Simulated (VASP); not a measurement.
# NbW (Cmmm) in VASP: single point with PBE

Aim: the single point of NbW with PBE.

Program: VASP 6.6.1. These are calculated values, not measurements. Logs are shortened: lines on timing, memory, paths and dates and some standing lists are left out, and cuts for length are marked.

**1. The structure**

It takes space group Cmmm (No. 65, orthorhombic). The conventional cell has a = 3.235 Å, b = 4.547 Å, c = 4.598 Å, α = 90.00°, β = 90.00°, γ = 90.00°. Nb (site symmetry mmm) is surrounded by 4 Nb at 2.79 Å and 4 W at 2.81 Å. Around W (site symmetry mmm) lie 4 W at 2.79 Å and 4 Nb at 2.81 Å.

The cell comes from a database or a generator and needn't be the stable form of this composition.

**2. Single point, PBE**

INCAR

```
PREC = Accurate
ENCUT = 520
EDIFF = 1E-7
ISMEAR = 0
SIGMA = 0.1
LREAL = F
LASPH = T
NELM = 100
ALGO = Normal
ISIF = 2
LWAVE = F
LCHARG = F
GGA = PE
NBANDS = 20
```

KPOINTS

```
Automatic mesh
0
Gamma
  6 6 4
```

POSCAR

```
NbW
1.0
    1.6174292500     -2.2736268592      0.0000000000
    1.6174292500      2.2736268592      0.0000000000
    0.0000000000      0.0000000000      4.5984946638
Nb W
1 1
Direct
    0.0000000000      0.0000000000      0.0000000000
    0.5000000000      0.5000000000      0.5000000000
```

Potentials or basis: VASP PAW PBE potentials, release 64 (Nb_sv, W_sv).

Run with:

```sh
$ cat potpaw_PBE.64/Nb_sv/POTCAR potpaw_PBE.64/W_sv/POTCAR > POTCAR
$ mpirun -np 1 vasp_std > vasp.out
```

OUTCAR:

```text
PREC = Accurate
   ENCUT = 520
   EDIFF = 1E-7
   ISMEAR = 0
   LREAL = F
   LASPH = T
   NELM = 100
   ISIF = 2
   GGA = PE

 ion  position               nearest neighbor table
   1  0.000  0.000  0.000-   2 2.81   2 2.81   2 2.81   2 2.81   2 3.23   2 3.23   2 3.23   2 3.23

   2  0.500  0.500  0.500-   1 2.81   1 2.81   1 2.81   1 2.81   1 3.23   1 3.23   1 3.23   1 3.23

  LATTYP: Found a base centered orthorhombic cell.
 ALAT       =     3.2348585000
 B/A-ratio  =     1.4057040573
 C/A-ratio  =     1.4215443006

  Lattice vectors:

 A1 = (   1.6174292500,  -2.2736268592,   0.0000000000)
 A2 = (   1.6174292500,   2.2736268592,   0.0000000000)
 A3 = (   0.0000000000,   0.0000000000,   4.5984946638)

Analysis of symmetry for initial positions (statically):
=====================================================================
 Subroutine PRICEL returns:
 Original cell was already a primitive cell.

 Routine SETGRP: Setting up the symmetry group for a
 base centered orthorhombic supercell.

 Subroutine GETGRP returns: Found  8 space group operations
 (whereof  8 operations were pure point group operations)
 out of a pool of  8 trial point group operations.

The static configuration has the point symmetry D_2h.

Analysis of symmetry for dynamics (positions and initial velocities):
=====================================================================
 Subroutine PRICEL returns:
 Original cell was already a primitive cell.

 Routine SETGRP: Setting up the symmetry group for a
 base centered orthorhombic supercell.

 Subroutine GETGRP returns: Found  8 space group operations
 (whereof  8 operations were pure point group operations)
 out of a pool of  8 trial point group operations.

The dynamic configuration has the point symmetry D_2h.

 Subroutine INISYM returns: Found  8 space group operations
 (whereof  8 operations are pure point group operations),
 and found     1 'primitive' translations

----------------------------------------------------------------------------------------

                                     Primitive cell

  volume of cell :      33.8213

  direct lattice vectors                    reciprocal lattice vectors
     1.617429250 -2.273626859  0.000000000     0.309132532 -0.219912954  0.000000000
     1.617429250  2.273626859  0.000000000     0.309132532  0.219912954  0.000000000
     0.000000000  0.000000000  4.598494664     0.000000000  0.000000000  0.217462468

  length of vectors
     2.790243085  2.790243085  4.598494664     0.379373998  0.379373998  0.217462468

  position of ions in fractional coordinates (direct lattice)
     0.000000000  0.000000000  0.000000000
     0.500000000  0.500000000  0.500000000

  ion indices of the primitive-cell ions
   primitive index   ion index
                 1           1
                 2           2

----------------------------------------------------------------------------------------

 KPOINTS: Automatic mesh

Automatic generation of k-mesh.
 Grid dimensions read from file:
 generate k-points for:    6    6    4

 Generating k-lattice:

  Cartesian coordinates                     Fractional coordinates (reciprocal lattice)
     0.051522089 -0.036652159  0.000000000     0.166666667  0.000000000  0.000000000
     0.051522089  0.036652159  0.000000000     0.000000000  0.166666667  0.000000000
     0.000000000  0.000000000  0.054365617     0.000000000  0.000000000  0.250000000

  Length of vectors
     0.063229000  0.063229000  0.054365617

  Shift w.r.t. Gamma in fractional coordinates (k-lattice)
     0.000000000  0.000000000  0.000000000

 Subroutine IBZKPT returns following result:
 ===========================================

 Found     39 irreducible k-points:

 Following reciprocal coordinates:
            Coordinates               Weight
  0.000000  0.000000  0.000000      1.000000
  0.166667  0.000000  0.000000      4.000000
  0.333333  0.000000  0.000000      4.000000
  0.500000  0.000000  0.000000      2.000000
  0.166667  0.166667  0.000000      2.000000
  0.333333  0.166667  0.000000      4.000000
[... 16 lines left out ...]
  0.333333  0.333333  0.250000      4.000000
  0.500000  0.333333  0.250000      8.000000
 [... further k-points ...]
   k-points           NKPTS =     39   k-points in BZ     NKDIM =     39   number of bands    NBANDS=     20
   number of dos      NEDOS =    301   number of ions     NIONS =      2
   total plane-waves  NPLWV =  20736
   dimension x,y,z NGX =    24 NGY =   24 NGZ =   36
   dimension x,y,z NGXF=    48 NGYF=   48 NGZF=   72
   ions per type =               1   1
   NGX,Y,Z   is equivalent  to a cutoff of  14.30, 14.30, 13.01 a.u.
   NGXF,Y,Z  is equivalent  to a cutoff of  28.60, 28.60, 26.03 a.u.
 SYSTEM =  unknown system
   PREC   = accura    normal or accurate (medium, high low for compatibility)
   ISTART =      0    job   : 0-new  1-cont  2-samecut
   ICHARG =      2    charge: 1-file 2-atom 10-const
   ISPIN  =      1    spin polarized calculation?
   LNONCOLLINEAR =      F non collinear calculations
   LSORBIT =      F    spin-orbit coupling
   LASPH  =      T    aspherical Exc in radial PAW
   ENCUT  =  520.0 eV  38.22 Ry    6.18 a.u.   5.19  5.19  8.55*2*pi/ulx,y,z
   NELM   =    100;   NELMIN=  2; NELMDL= -5     # of ELM steps
   EDIFF  = 0.1E-06   stopping-criterion for ELM
   LREAL  =      F    real-space projection
   EDIFFG = 0.1E-05   stopping-criterion for IOM
   NSW    =      0    number of steps for IOM
   IBRION =     -1    ionic relax: 0-MD 1-quasi-New 2-CG
   NFREE  =      0    steps in history (QN), initial steepest desc. (CG)
   ISIF   =      2    stress and relaxation
   ISYM   =      2    0-nonsym 1-usesym 2-fastsym
   POTIM  = 0.5000    time-step for ionic-motion
   TEBEG  =    0.0;   TEEND  =   0.0 temperature during run
   PSTRESS=    0.0 pullay stress
   NELECT =      27.0000    total number of electrons
   NUPDOWN=      -1.0000    fix difference up-down
   EMIN   =  10.00;   EMAX   =-10.00  energy-range for DOS
   EFERMI =   0.00;   METHOD = LEGACY
   ISMEAR =     0;   SIGMA  =   0.10  broadening in eV -4-tet -1-fermi 0-gaus
   EFERMI_NEDOS =   21; number of points for ismear=-14 and -15
   IALGO  =     38    algorithm
   IMIX   =      4    mixing-type and parameters
     AMIX     =   0.40;   BMIX     =  1.00
     AMIX_MAG =   1.60;   BMIX_MAG =  1.00
  volume/ion in A,a.u.               =      16.91       114.12
  Fermi-wavevector in a.u.,A,eV,Ry     =   1.518679  2.869887 31.380291  2.306386
  Thomas-Fermi vector in A             =   2.627767
   LORBIT       =      0    0 simple, 1 ext, 2 COOP (PROOUT), +10 PAW based schemes
   GGA     = PE    functional components
   LHFCALC =     F    Hartree Fock is set to
   AEXX    =    0.0000 exact exchange contribution
   IVDW    =     0    specifies the selected vdW correction
   LEPSILON=     F    determine dielectric tensor
   LRPA    =     F    only Hartree local field effects (RPA)
 non-spin polarized calculation
 Gauss-broadening in eV      SIGMA  =   0.10
  energy-cutoff  :      520.00
  volume of cell :       33.82
 maximum number of plane-waves:       922
 NGX is ok and might be reduce to    24
   NGX = 11   NGY = 11   NGZ = 17

 number of electron      26.9999999 magnetization

 Free energy of the ion-electron system (eV)
  ---------------------------------------------------
  ext. energy  EPLUGINS =         0.00000000
  ---------------------------------------------------
  free energy    TOTEN  =       -23.27056721 eV

  energy without entropy =      -23.26181887  energy(sigma->0) =      -23.26619304

 E-fermi :  10.9735     XC(G=0): -13.0511

 val. band max:       10.9302700208   @ k =   0.0000   0.0000   0.0000
 cond. band min:      10.9857622403   @ k =   0.0000   0.0000   0.0000
 fundamental gap:      0.0554922194
 Fermi energy:        10.9735294884

 k-point     1 :       0.0000    0.0000    0.0000
  band No.  band energies     occupation
      1     -62.4577      2.00000
      2     -43.2468      2.00000
      3     -26.7605      2.00000
      4     -26.3452      2.00000
      5     -26.1492      2.00000
      6     -19.3024      2.00000
[... 12 lines left out ...]
     19      15.1057      0.00000
     20      17.5143      0.00000

 k-point     2 :       0.1667    0.0000    0.0000
  band No.  band energies     occupation
      1     -62.4445      2.00000
      2     -43.2069      2.00000
      3     -26.7275      2.00000
      4     -26.4842      2.00000
      5     -26.2199      2.00000
      6     -19.2816      2.00000
[... 12 lines left out ...]
     19      15.3867      0.00000
     20      19.0545      0.00000

 k-point     3 :       0.3333    0.0000    0.0000
  band No.  band energies     occupation
      1     -62.4181      2.00000
      2     -43.1259      2.00000
      3     -26.8518      2.00000
      4     -26.6608      2.00000
      5     -26.2553      2.00000
      6     -19.6138      2.00000
[... 12 lines left out ...]
     19      14.9499      0.00000
     20      20.4248      0.00000

 k-point     4 :       0.5000    0.0000    0.0000
  band No.  band energies     occupation
      1     -62.4049      2.00000
      2     -43.0847      2.00000
      3     -27.0376      2.00000
      4     -26.6271      2.00000
      5     -26.2635      2.00000
      6     -19.9046      2.00000
[... 12 lines left out ...]
     19      18.4872      0.00000
     20      18.5108      0.00000

 k-point     5 :       0.1667    0.1667    0.0000
  band No.  band energies     occupation
      1     -62.4298      2.00000
      2     -43.1605      2.00000
      3     -26.6847      2.00000
      4     -26.5755      2.00000
      5     -26.3768      2.00000
      6     -19.2673      2.00000
[... 12 lines left out ...]
     19      15.2579      0.00000
     20      20.2540      0.00000
[... 353 lines left out ...]
      6     -19.5008      2.00000
[... 12 lines left out ...]
     19      15.3092      0.00000
     20      17.9829      0.00000

 k-point    22 :      -0.1667    0.1667    0.2500
  band No.  band energies     occupation
      1     -62.4346      2.00000
      2     -43.1801      2.00000
      3     -26.6967      2.00000
      4     -26.4432      2.00000
      5     -26.3903      2.00000
      6     -19.2852      2.00000
[... 12 lines left out ...]
     19      15.6762      0.00000
     20      16.0797      0.00000

 k-point    23 :       0.3333    0.3333    0.2500
  band No.  band energies     occupation
      1     -62.3832      2.00000
      2     -43.0216      2.00000
      3     -26.8374      2.00000
      4     -26.7734      2.00000
      5     -26.5972      2.00000
      6     -19.5786      2.00000
[... 12 lines left out ...]
     19      17.8807      0.00000
     20      20.4652      0.00000

 k-point    24 :       0.5000    0.3333    0.2500
  band No.  band energies     occupation
      1     -62.3749      2.00000
      2     -42.9997      2.00000
      3     -26.9898      2.00000
      4     -26.6957      2.00000
      5     -26.5839      2.00000
      6     -19.8029      2.00000
[... 12 lines left out ...]
     19      18.3995      0.00000
     20      19.6480      0.00000

 [... further k-points ...]

------------------------ aborting loop because EDIFF is reached ----------------------------------------

  FORCE on cell =-STRESS in cart. coord.  units (eV):
  Direction    XX          YY          ZZ          XY          YZ          ZX
  --------------------------------------------------------------------------------------
  -------------------------------------------------------------------------------------
  Total       -0.1729353      0.3977566     -0.0721710      0.0000000      0.0000000      0.0000000
  in kB       -8.1922671     18.8424678     -3.4188736      0.0000000      0.0000000      0.0000000
  external PRESSURE =       2.4104424 kB  Pullay stress =       0.0000000 kB

 VOLUME and BASIS-vectors are now :
 -----------------------------------------------------------------------------
  energy-cutoff  :      520.00
  volume of cell :       33.82
      direct lattice vectors                 reciprocal lattice vectors
     1.617429250 -2.273626859  0.000000000     0.309132532 -0.219912954  0.000000000
     1.617429250  2.273626859  0.000000000     0.309132532  0.219912954  0.000000000
     0.000000000  0.000000000  4.598494664     0.000000000  0.000000000  0.217462468

 POSITION                                       TOTAL-FORCE (eV/Angst)
 -----------------------------------------------------------------------------------
      0.00000      0.00000      0.00000         0.000000     -0.000000      0.000000
      1.61743      0.00000      2.29925         0.000000      0.000000      0.000000
 -----------------------------------------------------------------------------------
    total drift:                                0.000000      0.000000     -0.000000

  FREE ENERGIE OF THE ION-ELECTRON SYSTEM (eV)
  ---------------------------------------------------
  free  energy   TOTEN  =       -23.2705672102 eV

  energy  without entropy=      -23.2618188744  energy(sigma->0) =      -23.26619304
```

Run time: 18 s. Hardware: 1 thread of AMD EPYC 9R45 (Zen 5), shared host; peak memory 0.14 GiB.

What came out:

| Quantity | Value |
| --- | --- |
| Free energy | -23.2706 eV |
| Pressure | 0.2 GPa |
| Band gap on the k mesh | none (metal or under the smearing width) |

Levels at points of the mesh, in eV from the Fermi level:
```
           k point  band 9  band 10  band 11  band 12  band 13  band 14  band 15  band 16  band 17  band 18
(0.00, 0.00, 0.00)   -7.58    -4.43    -2.31    -0.07    -0.04     0.01     1.78     2.89     3.00     3.45
(0.50, 0.00, 0.00)   -3.77    -2.72    -2.12    -1.84    -0.98    -0.85     2.46     3.14     3.55     4.33
(0.50, 0.50, 0.00)   -4.67    -4.39    -4.33    -2.22     1.90     3.02     3.86     5.63     5.75     5.76
(0.00, 0.00, 0.50)   -6.10    -4.30    -1.69    -0.95    -0.89    -0.42     2.18     2.34     2.83     2.98
(0.50, 0.00, 0.50)   -4.97    -4.29    -2.41    -2.02     1.49     2.24     3.01     3.04     3.85     4.14
(0.50, 0.50, 0.50)   -3.70    -3.17    -2.46    -2.23     0.15     0.69     0.81     1.81     5.97     6.51
```

Caveat: the k mesh is coarse (spacing up to 0.40 Å⁻¹), so the values aren't converged. Spin-orbit coupling is left out, which matters for the levels of W.
